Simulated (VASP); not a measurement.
# V2H (V2H (I4_1/amd)) (I4_1/amd) in VASP: relaxation of cell and atoms with PBEsol

Aim: the relaxation of cell and atoms of V2H (V2H (I4_1/amd)) with PBEsol.

Program: VASP 6.6.1. These are calculated values, not measurements. Logs are shortened: lines on timing, memory, paths and dates and some standing lists are left out, and cuts for length are marked.

**1. The cell of the first run**

Symmetry: I4_1/amd, No. 141, tetragonal system. The conventional cell has a = 5.851 Å, b = 5.851 Å, c = 6.672 Å, α = 90.00°, β = 90.00°, γ = 90.00°. V (site symmetry m) has 3 H at 1.79 to 2.06 Å within 2.4 Å. H (site symmetry 2/m) has 6 V at 1.79 to 2.06 Å within 2.4 Å.

**2. Relaxation of cell and atoms, PBEsol**

The input, INCAR:

```
ALGO = Normal ; EDIFF = 1E-6
EDIFFG = -0.01 ; ENCUT = 600
GGA = PS ; IBRION = 2
ISIF = 3 ; ISMEAR = -1
KPAR = 4 ; LASPH = T
LCHARG = F ; LREAL = F
LWAVE = F ; NELM = 80
NSW = 80 ; PREC = Accurate
SIGMA = 0.05
```

The input, KPOINTS:

```
k-points
0
Gamma
  9 9 9
```

The input, POSCAR:

```
V2H
1.0
   -2.9255132000      2.9255132000      3.3362113000
    2.9255132000     -2.9255132000      3.3362113000
    2.9255132000      2.9255132000     -3.3362113000
V H
8 4
Direct
    0.6064783000      0.8584518100      0.2519735100
    0.6084518100      0.8564783000      0.7519735100
    0.1045047900      0.8564783000      0.2480264900
    0.6064783000      0.3545047900      0.7480264900
    0.1435217000      0.3915481900      0.2480264900
    0.1415481900      0.3935217000      0.7480264900
    0.6454952100      0.3935217000      0.2519735100
    0.1435217000      0.8954952100      0.7519735100
    0.8750000000      0.6250000000      0.7500000000
    0.3750000000      0.1250000000      0.2500000000
    0.8750000000      0.1250000000      0.7500000000
    0.8750000000      0.1250000000      0.2500000000
```

Potentials or basis: VASP PAW PBE potentials, release 64 (V_sv, H).

Run with:

```
cat potpaw_PBE.64/V_sv/POTCAR potpaw_PBE.64/H/POTCAR > POTCAR
mpirun -np 4 vasp_std > vasp.out
```

OUTCAR:

```text
EDIFF = 1E-6
   EDIFFG = -0.01
   ENCUT = 600
   GGA = PS
   IBRION = 2
   ISIF = 3
   ISMEAR = -1
   LASPH = T
   LREAL = F
   NELM = 80
   NSW = 80
   PREC = Accurate

 ion  position               nearest neighbor table
   1  0.606  0.858  0.252-  12 1.79   7 2.52   6 2.52   3 2.66   2 2.66   2 2.66   3 2.66   7 2.81
                             6 2.81   4 2.90
   2  0.608  0.856  0.752-  11 1.79   8 2.52   5 2.52   4 2.66   1 2.66   1 2.66   4 2.66   8 2.81
                             5 2.81   3 2.90
   3  0.105  0.856  0.248-  10 1.79   5 2.52   8 2.52   1 2.66   4 2.66   1 2.66   4 2.66   5 2.81
                             8 2.81   2 2.90
   4  0.606  0.355  0.748-   9 1.79   6 2.52   7 2.52   2 2.66   3 2.66   2 2.66   3 2.66   6 2.81
                             7 2.81   1 2.90
   5  0.144  0.392  0.248-  12 1.79   3 2.52   2 2.52   6 2.66   7 2.66   7 2.66   6 2.66   3 2.81
                             2 2.81   8 2.90
   6  0.142  0.394  0.748-  11 1.79   4 2.52   1 2.52   5 2.66   8 2.66   8 2.66   5 2.66   4 2.81
                             1 2.81   7 2.90
   7  0.645  0.394  0.252-  10 1.79   1 2.52   4 2.52   8 2.66   5 2.66   5 2.66   8 2.66   4 2.81
                             1 2.81   6 2.90
   8  0.144  0.895  0.752-   9 1.79   2 2.52   3 2.52   7 2.66   6 2.66   6 2.66   7 2.66   3 2.81
                             2 2.81   5 2.90
   9  0.875  0.625  0.750-   4 1.79   8 1.79
  10  0.375  0.125  0.250-   3 1.79   7 1.79
  11  0.875  0.125  0.750-   2 1.79   6 1.79
  12  0.875  0.125  0.250-   1 1.79   5 1.79

  LATTYP: Found a body centered tetragonal cell.
 ALAT       =     5.8510264000
 C/A-ratio  =     1.1403849759

  Lattice vectors:

 A1 = (  -2.9255132000,   2.9255132000,   3.3362113000)
 A2 = (   2.9255132000,  -2.9255132000,   3.3362113000)
 A3 = (   2.9255132000,   2.9255132000,  -3.3362113000)

Analysis of symmetry for initial positions (statically):
=====================================================================
 Subroutine PRICEL returns:
 Original cell was already a primitive cell.

 Routine SETGRP: Setting up the symmetry group for a
 body centered tetragonal supercell.

 Subroutine GETGRP returns: Found 16 space group operations
 (whereof  8 operations were pure point group operations)
 out of a pool of 16 trial point group operations.

The static configuration has the point symmetry D_2d.
 The point group associated with its full space group is D_4h.

Analysis of symmetry for dynamics (positions and initial velocities):
=====================================================================
 Subroutine PRICEL returns:
 Original cell was already a primitive cell.

 Routine SETGRP: Setting up the symmetry group for a
 body centered tetragonal supercell.

 Subroutine GETGRP returns: Found 16 space group operations
 (whereof  8 operations were pure point group operations)
 out of a pool of 16 trial point group operations.

[... 132 lines left out ...]
   NELECT =     108.0000    total number of electrons
   NUPDOWN=      -1.0000    fix difference up-down
   EMIN   =  10.00;   EMAX   =-10.00  energy-range for DOS
   EFERMI =   0.00;   METHOD = LEGACY
   ISMEAR =    -1;   SIGMA  =   0.05  broadening in eV -4-tet -1-fermi 0-gaus
   EFERMI_NEDOS =   21; number of points for ismear=-14 and -15
   IALGO  =     38    algorithm
   IMIX   =      4    mixing-type and parameters
     AMIX     =   0.40;   BMIX     =  1.00
     AMIX_MAG =   1.60;   BMIX_MAG =  1.00
  volume/ion in A,a.u.               =       9.52        64.23
  Fermi-wavevector in a.u.,A,eV,Ry     =   1.606856  3.036517 35.130039  2.581985
  Thomas-Fermi vector in A             =   2.702977
   LORBIT       =      0    0 simple, 1 ext, 2 COOP (PROOUT), +10 PAW based schemes
   GGA     = PS    functional components
   LHFCALC =     F    Hartree Fock is set to
   AEXX    =    0.0000 exact exchange contribution
   IVDW    =     0    specifies the selected vdW correction
   LEPSILON=     F    determine dielectric tensor
   LRPA    =     F    only Hartree local field effects (RPA)
 conjugate gradient relaxation of ions
 non-spin polarized calculation
  energy-cutoff  :      600.00
  volume of cell :      114.21
 maximum number of plane-waves:      3849
   NGX = 21   NGY = 21   NGZ = 21

--------------------------------------- Ionic step        1  -------------------------------------------

 number of electron     108.0000016 magnetization

 Free energy of the ion-electron system (eV)
  ---------------------------------------------------
  ext. energy  EPLUGINS =         0.00000000
  ---------------------------------------------------
  free energy    TOTEN  =       -92.47776197 eV

  energy without entropy =      -92.40287121  energy(sigma->0) =      -92.44031659

------------------------ aborting loop because EDIFF is reached ----------------------------------------

  FORCE on cell =-STRESS in cart. coord.  units (eV):
  Direction    XX          YY          ZZ          XY          YZ          ZX
  --------------------------------------------------------------------------------------
  -------------------------------------------------------------------------------------
  Total       -2.7257889     -2.7257889     -3.6749638      0.0000000      0.0000000      0.0000000
  in kB      -38.2371164    -38.2371164    -51.5520547      0.0000000      0.0000000      0.0000000
  external PRESSURE =     -42.6754292 kB  Pullay stress =       0.0000000 kB
[... 33 lines left out ...]
--------------------------------------- Ionic step        2  -------------------------------------------

 number of electron     108.0000037 magnetization

 E-fermi :  10.0871     XC(G=0): -13.2963

 val. band max:       10.0851029815   @ k =  -0.2222   0.4444   0.2222
 cond. band min:      10.0884381029   @ k =   0.2222   0.2222  -0.0000
 fundamental gap:      0.0033351214
 Fermi energy:        10.0870647926

 k-point     1 :       0.0000    0.0000    0.0000
  band No.  band energies     occupation
      1     -53.5591      2.00000
      2     -53.3725      2.00000
      3     -53.3599      2.00000
      4     -53.3599      2.00000
      5     -53.3498      2.00000
      6     -53.3442      2.00000
[... 1736 lines left out ...]
--------------------------------------- Ionic step        5  -------------------------------------------

 number of electron     108.0000036 magnetization

 Free energy of the ion-electron system (eV)
  ---------------------------------------------------
  ext. energy  EPLUGINS =         0.00000000
  ---------------------------------------------------
  free energy    TOTEN  =       -92.51313118 eV

  energy without entropy =      -92.43970512  energy(sigma->0) =      -92.47641815

 E-fermi :   9.8887     XC(G=0): -13.2101

 val. band max:        9.8873345937   @ k =  -0.4444   0.2222   0.0000
 cond. band min:       9.8896652121   @ k =  -0.2222   0.4444   0.2222
 fundamental gap:      0.0023306184
 Fermi energy:         9.8886649454

 k-point     1 :       0.0000    0.0000    0.0000
  band No.  band energies     occupation
      1     -53.7723      2.00000
      2     -53.5970      2.00000
      3     -53.5851      2.00000
      4     -53.5851      2.00000
      5     -53.5754      2.00000
      6     -53.5705      2.00000
[... 1638 lines left out ...]
  FREE ENERGIE OF THE ION-ELECTRON SYSTEM (eV)
  ---------------------------------------------------
  free  energy   TOTEN  =       -92.5131311776 eV

  energy  without entropy=      -92.4397051239  energy(sigma->0) =      -92.47641815

 reached required accuracy - stopping structural energy minimisation
```

OSZICAR:

```text
N       E                     dE             d eps       ncg     rms          rms(c)
DAV:   1     0.194383685367E+04    0.19438E+04   -0.67810E+04  9664   0.219E+03
DAV:   2     0.199402992080E+02   -0.19239E+04   -0.18951E+04  9600   0.715E+02
DAV:   3    -0.103135593974E+03   -0.12308E+03   -0.11936E+03 12536   0.202E+02
DAV:   4    -0.107051846127E+03   -0.39163E+01   -0.38642E+01 11944   0.338E+01
[... 42 lines left out ...]
DAV:   1    -0.925130878581E+02   -0.64829E-04   -0.81581E-02 11536   0.319E+00    0.164E-01
DAV:   2    -0.925132489232E+02   -0.16107E-03   -0.57650E-03  9792   0.581E-01    0.869E-02
DAV:   3    -0.925131338516E+02    0.11507E-03   -0.46759E-04 11952   0.138E-01    0.287E-02
DAV:   4    -0.925131316827E+02    0.21689E-05   -0.59388E-05 10920   0.614E-02    0.880E-03
DAV:   5    -0.925131311776E+02    0.50511E-06   -0.17942E-06  7736   0.796E-03
   5 F= -.92513131E+02 E0= -.92476418E+02  d E =-.685842E-03
```

CONTCAR:

```text
V2H
   1.00000000000000
    -2.9093378079260743    2.9093378079260743    3.3025045710521117
     2.9093378079260743   -2.9093378079260743    3.3025045710521117
     2.9093378079260743    2.9093378079260743   -3.3025045710521117
  V               H
     8     4
Direct
     0.6058435315421588    0.8575991100627328    0.2517555785205742
     0.6075991100627328    0.8558435315421588    0.7517555785205742
     0.1040879530215846    0.8558435315421588    0.2482444214794258
     0.6058435315421588    0.3540879530215845    0.7482444214794258
     0.1441564684578413    0.3924008899372671    0.2482444214794258
     0.1424008899372671    0.3941564684578412    0.7482444214794258
     0.6459120469784153    0.3941564684578412    0.2517555785205742
     0.1441564684578413    0.8959120469784153    0.7517555785205742
     0.8750000000000000    0.6250000000000000    0.7500000000000000
     0.3750000000000000    0.1250000000000000    0.2500000000000000
     0.8750000000000000    0.1250000000000000    0.7500000000000000
     0.8750000000000000    0.1250000000000000    0.2500000000000000

  0.00000000E+00  0.00000000E+00  0.00000000E+00
  0.00000000E+00  0.00000000E+00  0.00000000E+00
  0.00000000E+00  0.00000000E+00  0.00000000E+00
  0.00000000E+00  0.00000000E+00  0.00000000E+00
  0.00000000E+00  0.00000000E+00  0.00000000E+00
  0.00000000E+00  0.00000000E+00  0.00000000E+00
  0.00000000E+00  0.00000000E+00  0.00000000E+00
  0.00000000E+00  0.00000000E+00  0.00000000E+00
  0.00000000E+00  0.00000000E+00  0.00000000E+00
  0.00000000E+00  0.00000000E+00  0.00000000E+00
  0.00000000E+00  0.00000000E+00  0.00000000E+00
  0.00000000E+00  0.00000000E+00  0.00000000E+00
```

Run time: 6.8 min. Hardware: 4 MPI ranks of Intel Xeon 6975P-C (Granite Rapids), shared host; peak memory 0.58 GiB.

Results:

```yaml
Free_energy: -92.5131 eV
Relaxed_volume: 9.32 Å³/atom
Relaxed_cell: a = 5.276 Å, b = 5.276 Å, c = 5.276 Å, α = 113.07°, β = 113.07°, γ = 102.49°
Space_group_after_relaxing_to_0.05_Å: I4_1/amd (No. 141)
Energy_gained_by_relaxing: 2.9 meV/atom
Ionic_steps: 5
Pressure_after_relaxing: 0.0 GPa
Largest_force_after_relaxing: 0.008 eV/Å
Band_gap_on_the_k_mesh: zero (band 54 reaches 10.64 eV, above the bottom of band 55 at 9.17 eV)
```

Forces in eV/Å, atoms in the order of the input:
```
V    0.007  0.000 -0.002
V    0.000  0.007 -0.002
V    0.000 -0.007 -0.002
V   -0.007  0.000 -0.002
V   -0.007  0.000  0.002
V    0.000 -0.007  0.002
V    0.000  0.007  0.002
V    0.007  0.000  0.002
H    0.000  0.000  0.000
H    0.000  0.000  0.000
H    0.000  0.000  0.000
H    0.000  0.000  0.000
```

The path:
```
step  energy change (eV)  largest force (eV/Å)  pressure (GPa)  volume (Å³)
   1              0.0000                0.0766           -4.27       114.21
   2             -0.0173                0.0356            3.33       110.07
   3             -0.0347                0.0343            0.07       111.76
   4             -0.0353                0.0151            0.01       111.79
   5             -0.0354                0.0076            0.01       111.81
```

Final structure:
```
V H
1.0
    -2.90934    2.90934    3.30250
     2.90934   -2.90934    3.30250
     2.90934    2.90934   -3.30250
V H
8 4
Direct
  0.60584 0.85760 0.25176
  0.60760 0.85584 0.75176
  0.10409 0.85584 0.24824
  0.60584 0.35409 0.74824
  0.14416 0.39240 0.24824
  0.14240 0.39416 0.74824
  0.64591 0.39416 0.25176
  0.14416 0.89591 0.75176
  0.87500 0.62500 0.75000
  0.37500 0.12500 0.25000
  0.87500 0.12500 0.75000
  0.87500 0.12500 0.25000
```

Levels at points of the mesh, in eV from the Fermi level:
| k point | band 51 | band 52 | band 53 | band 54 | band 55 | band 56 | band 57 | band 58 |
| --- | --- | --- | --- | --- | --- | --- | --- | --- |
| (0.00, 0.00, 0.00) | -0.86 | 0.12 | 0.12 | 0.69 | 0.84 | 1.25 | 1.25 | 1.28 |

Caveat: the PAW data sets were made with another functional, which shifts forces and pressure a little.
